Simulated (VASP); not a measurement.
# NbPd3 (I4/mmm) in VASP: single point with r2SCAN

Aim: the single point of NbPd3 with r2SCAN.

Everything below comes from runs of VASP 6.6.1. Logs are shortened: lines on timing, memory, paths and dates and some standing lists are left out, and cuts for length are marked.

## (1) The cell of the first run

The structure is tetragonal, space group I4/mmm (No. 139). The conventional cell has a = 3.948 Å, b = 3.948 Å, c = 8.021 Å, α = 90.00°, β = 90.00°, γ = 90.00°. Nb (site symmetry 4/mmm) has 12 Pd at 2.79 to 2.81 Å within 3.7 Å. Within 3.7 Å of Pd (site symmetry -4m2) lie 8 Pd at 2.79 to 2.81 Å and 4 Nb at 2.81 Å. Within 3.7 Å of Pd (site symmetry 4/mmm) lie 4 Nb at 2.79 Å and 8 Pd at 2.81 Å.

## (2) Single point, r2SCAN

Input file POSCAR:

```
NbPd3
1.0
   -1.9740242500      1.9740242500      4.0103861000
    1.9740242500     -1.9740242500      4.0103861000
    1.9740242500      1.9740242500     -4.0103861000
Nb Pd
1 3
Direct
    0.0000000000      0.0000000000      0.0000000000
    0.7500000000      0.2500000000      0.5000000000
    0.2500000000      0.7500000000      0.5000000000
    0.5000000000      0.5000000000      0.0000000000
```

Input file INCAR.step1:

```
  PREC = Accurate
  ENCUT = 520
  ISMEAR = 0
  SIGMA = 0.108
  LREAL = False
  LASPH = True
  NELM = 80
  NBANDS = 30
  GGA = PE
  ALGO = Normal
  EDIFF = 1E-4
  LWAVE = True
  LCHARG = False
```

Input file INCAR.step2:

```
  PREC = Accurate
  ENCUT = 520
  EDIFF = 1E-7
  ISMEAR = 0
  SIGMA = 0.108
  LREAL = False
  LASPH = True
  NELM = 80
  ALGO = Normal
  ISIF = 2
  LWAVE = False
  LCHARG = False
  METAGGA = R2SCAN
  LMIXTAU = True
  NBANDS = 30
  ISTART = 1
```

Input file KPOINTS:

```
regular mesh
0
Gamma
  11 11 11
```

Potentials or basis: VASP PAW PBE potentials, release 64 (Nb_sv, Pd).

The run is started by

```sh
$ cat potpaw_PBE.64/Nb_sv/POTCAR potpaw_PBE.64/Pd/POTCAR > POTCAR
$ cp INCAR.step1 INCAR
$ mpirun -np 1 vasp_std > vasp.out
$ cp INCAR.step2 INCAR
$ mpirun -np 1 vasp_std > vasp.out
```

OUTCAR:

```text
PREC = Accurate
   ENCUT = 520
   EDIFF = 1E-7
   ISMEAR = 0
   LREAL = False
   LASPH = True
   NELM = 80
   ISIF = 2
   METAGGA = R2SCAN
   ISTART = 1

 ion  position               nearest neighbor table
   1  0.000  0.000  0.000-   4 2.79   4 2.79   4 2.79   4 2.79   2 2.81   2 2.81   3 2.81   3 2.81
                             3 2.81   2 2.81   3 2.81   2 2.81
   2  0.750  0.250  0.500-   3 2.79   3 2.79   3 2.79   3 2.79   4 2.81   4 2.81   1 2.81   1 2.81
                             4 2.81   1 2.81   4 2.81   1 2.81
   3  0.250  0.750  0.500-   2 2.79   2 2.79   2 2.79   2 2.79   1 2.81   1 2.81   4 2.81   4 2.81
                             4 2.81   1 2.81   4 2.81   1 2.81
   4  0.500  0.500  0.000-   1 2.79   1 2.79   1 2.79   1 2.79   3 2.81   3 2.81   2 2.81   2 2.81
                             3 2.81   2 2.81   3 2.81   2 2.81

  LATTYP: Found a body centered tetragonal cell.
 ALAT       =     3.9480485000
 C/A-ratio  =     2.0315789434

  Lattice vectors:

 A1 = (  -1.9740242500,   1.9740242500,   4.0103861000)
 A2 = (   1.9740242500,  -1.9740242500,   4.0103861000)
 A3 = (   1.9740242500,   1.9740242500,  -4.0103861000)

Analysis of symmetry for initial positions (statically):
=====================================================================
 Subroutine PRICEL returns:
 Original cell was already a primitive cell.

 Routine SETGRP: Setting up the symmetry group for a
 body centered tetragonal supercell.

 Subroutine GETGRP returns: Found 16 space group operations
 (whereof 16 operations were pure point group operations)
 out of a pool of 16 trial point group operations.

The static configuration has the point symmetry D_4h.

Analysis of symmetry for dynamics (positions and initial velocities):
=====================================================================
 Subroutine PRICEL returns:
 Original cell was already a primitive cell.

 Routine SETGRP: Setting up the symmetry group for a
 body centered tetragonal supercell.

 Subroutine GETGRP returns: Found 16 space group operations
 (whereof 16 operations were pure point group operations)
 out of a pool of 16 trial point group operations.

The dynamic configuration has the point symmetry D_4h.

 Subroutine INISYM returns: Found 16 space group operations
 (whereof 16 operations are pure point group operations),
 and found     1 'primitive' translations

----------------------------------------------------------------------------------------

                                     Primitive cell
[... 90 lines left out ...]
   LNONCOLLINEAR =      F non collinear calculations
   LSORBIT =      F    spin-orbit coupling
   LASPH  =      T    aspherical Exc in radial PAW
   ENCUT  =  520.0 eV  38.22 Ry    6.18 a.u.   9.09  9.09  9.09*2*pi/ulx,y,z
   NELM   =     80;   NELMIN=  2; NELMDL=  0     # of ELM steps
   EDIFF  = 0.1E-06   stopping-criterion for ELM
   LREAL  =      F    real-space projection
   EDIFFG = 0.1E-05   stopping-criterion for IOM
   NSW    =      0    number of steps for IOM
   IBRION =     -1    ionic relax: 0-MD 1-quasi-New 2-CG
   NFREE  =      0    steps in history (QN), initial steepest desc. (CG)
   ISIF   =      2    stress and relaxation
   ISYM   =      2    0-nonsym 1-usesym 2-fastsym
   POTIM  = 0.5000    time-step for ionic-motion
   TEBEG  =    0.0;   TEEND  =   0.0 temperature during run
   PSTRESS=    0.0 pullay stress
   NELECT =      43.0000    total number of electrons
   NUPDOWN=      -1.0000    fix difference up-down
   EMIN   =  10.00;   EMAX   =-10.00  energy-range for DOS
   EFERMI =   0.00;   METHOD = LEGACY
   ISMEAR =     0;   SIGMA  =   0.11  broadening in eV -4-tet -1-fermi 0-gaus
   EFERMI_NEDOS =   21; number of points for ismear=-14 and -15
   IALGO  =     38    algorithm
   IMIX   =      4    mixing-type and parameters
     AMIX     =   0.40;   BMIX     =  1.00
     AMIX_MAG =   1.60;   BMIX_MAG =  1.00
  volume/ion in A,a.u.               =      15.63       105.46
  Fermi-wavevector in a.u.,A,eV,Ry     =   1.445153  2.730944 28.415335  2.088468
  Thomas-Fermi vector in A             =   2.563367
   LORBIT       =      0    0 simple, 1 ext, 2 COOP (PROOUT), +10 PAW based schemes
   METAGGA = R2SCAN    functional components
   LHFCALC =     F    Hartree Fock is set to
   AEXX    =    0.0000 exact exchange contribution
   IVDW    =     0    specifies the selected vdW correction
   LEPSILON=     F    determine dielectric tensor
   LRPA    =     F    only Hartree local field effects (RPA)
 non-spin polarized calculation
 Gauss-broadening in eV      SIGMA  =   0.11
  energy-cutoff  :      520.00
  volume of cell :       62.51
 maximum number of plane-waves:      1713
   NGX = 19   NGY = 19   NGZ = 19

 number of electron      42.9999995 magnetization

 Free energy of the ion-electron system (eV)
  ---------------------------------------------------
  ext. energy  EPLUGINS =         0.00000000
  ---------------------------------------------------
  free energy    TOTEN  =       -95.46684460 eV

  energy without entropy =      -95.45630198  energy(sigma->0) =      -95.46157329

 E-fermi :  10.7486     XC(G=0): -14.0597

 val. band max:       10.7438152705   @ k =  -0.4545   0.3636   0.0000
 cond. band min:      10.7506843647   @ k =  -0.2727  -0.4545   0.1818
 fundamental gap:      0.0068690942
 Fermi energy:        10.7486085268

 k-point     1 :       0.0000    0.0000    0.0000
  band No.  band energies     occupation
      1     -47.0220      2.00000
      2     -22.3063      2.00000
      3     -22.3063      2.00000
      4     -22.2878      2.00000
      5       2.9745      2.00000
      6       4.7301      2.00000
[... 781 lines left out ...]
     29      18.6290      0.00000
     30      18.7418      0.00000

 [... further k-points ...]
[... 5 lines left out ...]
  --------------------------------------------------------------------------------------
  -------------------------------------------------------------------------------------
  Total       -1.8875461     -1.8875461     -1.2952819      0.0000000     -0.0000000      0.0000000
  in kB      -48.3790122    -48.3790122    -33.1989019      0.0000000     -0.0000000      0.0000000
  external PRESSURE =     -43.3189754 kB  Pullay stress =       0.0000000 kB

 VOLUME and BASIS-vectors are now :
 -----------------------------------------------------------------------------
  energy-cutoff  :      520.00
  volume of cell :       62.51
      direct lattice vectors                 reciprocal lattice vectors
    -1.974024250  1.974024250  4.010386100     0.000000000  0.253289695  0.124676275
     1.974024250 -1.974024250  4.010386100     0.253289695  0.000000000  0.124676275
     1.974024250  1.974024250 -4.010386100     0.253289695  0.253289695  0.000000000

 POSITION                                       TOTAL-FORCE (eV/Angst)
 -----------------------------------------------------------------------------------
      0.00000      0.00000      0.00000        -0.000000     -0.000000     -0.000000
      0.00000      1.97402      2.00519        -0.000000      0.000000     -0.000000
      1.97402      0.00000      2.00519         0.000000      0.000000      0.000000
      0.00000      0.00000      4.01039        -0.000000     -0.000000     -0.000000
 -----------------------------------------------------------------------------------
    total drift:                               -0.000000      0.000000      0.000000

  FREE ENERGIE OF THE ION-ELECTRON SYSTEM (eV)
  ---------------------------------------------------
  free  energy   TOTEN  =       -95.4668445977 eV

  energy  without entropy=      -95.4563019804  energy(sigma->0) =      -95.46157329
```

OUTCAR.step1:

```text
PREC = Accurate
   ENCUT = 520
   ISMEAR = 0
   LREAL = False
   LASPH = True
[... 1024 lines left out ...]
      0.00000      0.00000      0.00000        -0.000000      0.000000      0.000000
      0.00000      1.97402      2.00519        -0.000000     -0.000000     -0.000000
      1.97402      0.00000      2.00519         0.000000     -0.000000      0.000000
      0.00000      0.00000      4.01039        -0.000000      0.000000      0.000000
 -----------------------------------------------------------------------------------
    total drift:                               -0.000000      0.000000      0.000000

  FREE ENERGIE OF THE ION-ELECTRON SYSTEM (eV)
  ---------------------------------------------------
  free  energy   TOTEN  =       -27.6143395505 eV

  energy  without entropy=      -27.6031885947  energy(sigma->0) =      -27.60876407
```

Wall time 17 min (1 thread of Intel Xeon Platinum 8259CL at 2.50GHz (Skylake/Cascade Lake), shared host); peak memory 0.36 GiB.

What came out:

```yaml
Free_energy: -95.4668 eV
Pressure: -4.3 GPa
Band_gap_on_the_k_mesh: zero (an odd number of electrons rules out a gap without spin polarisation)
```

Caveat: the cell stands under tension; the PAW data sets were made with another functional, which shifts forces and pressure a little.
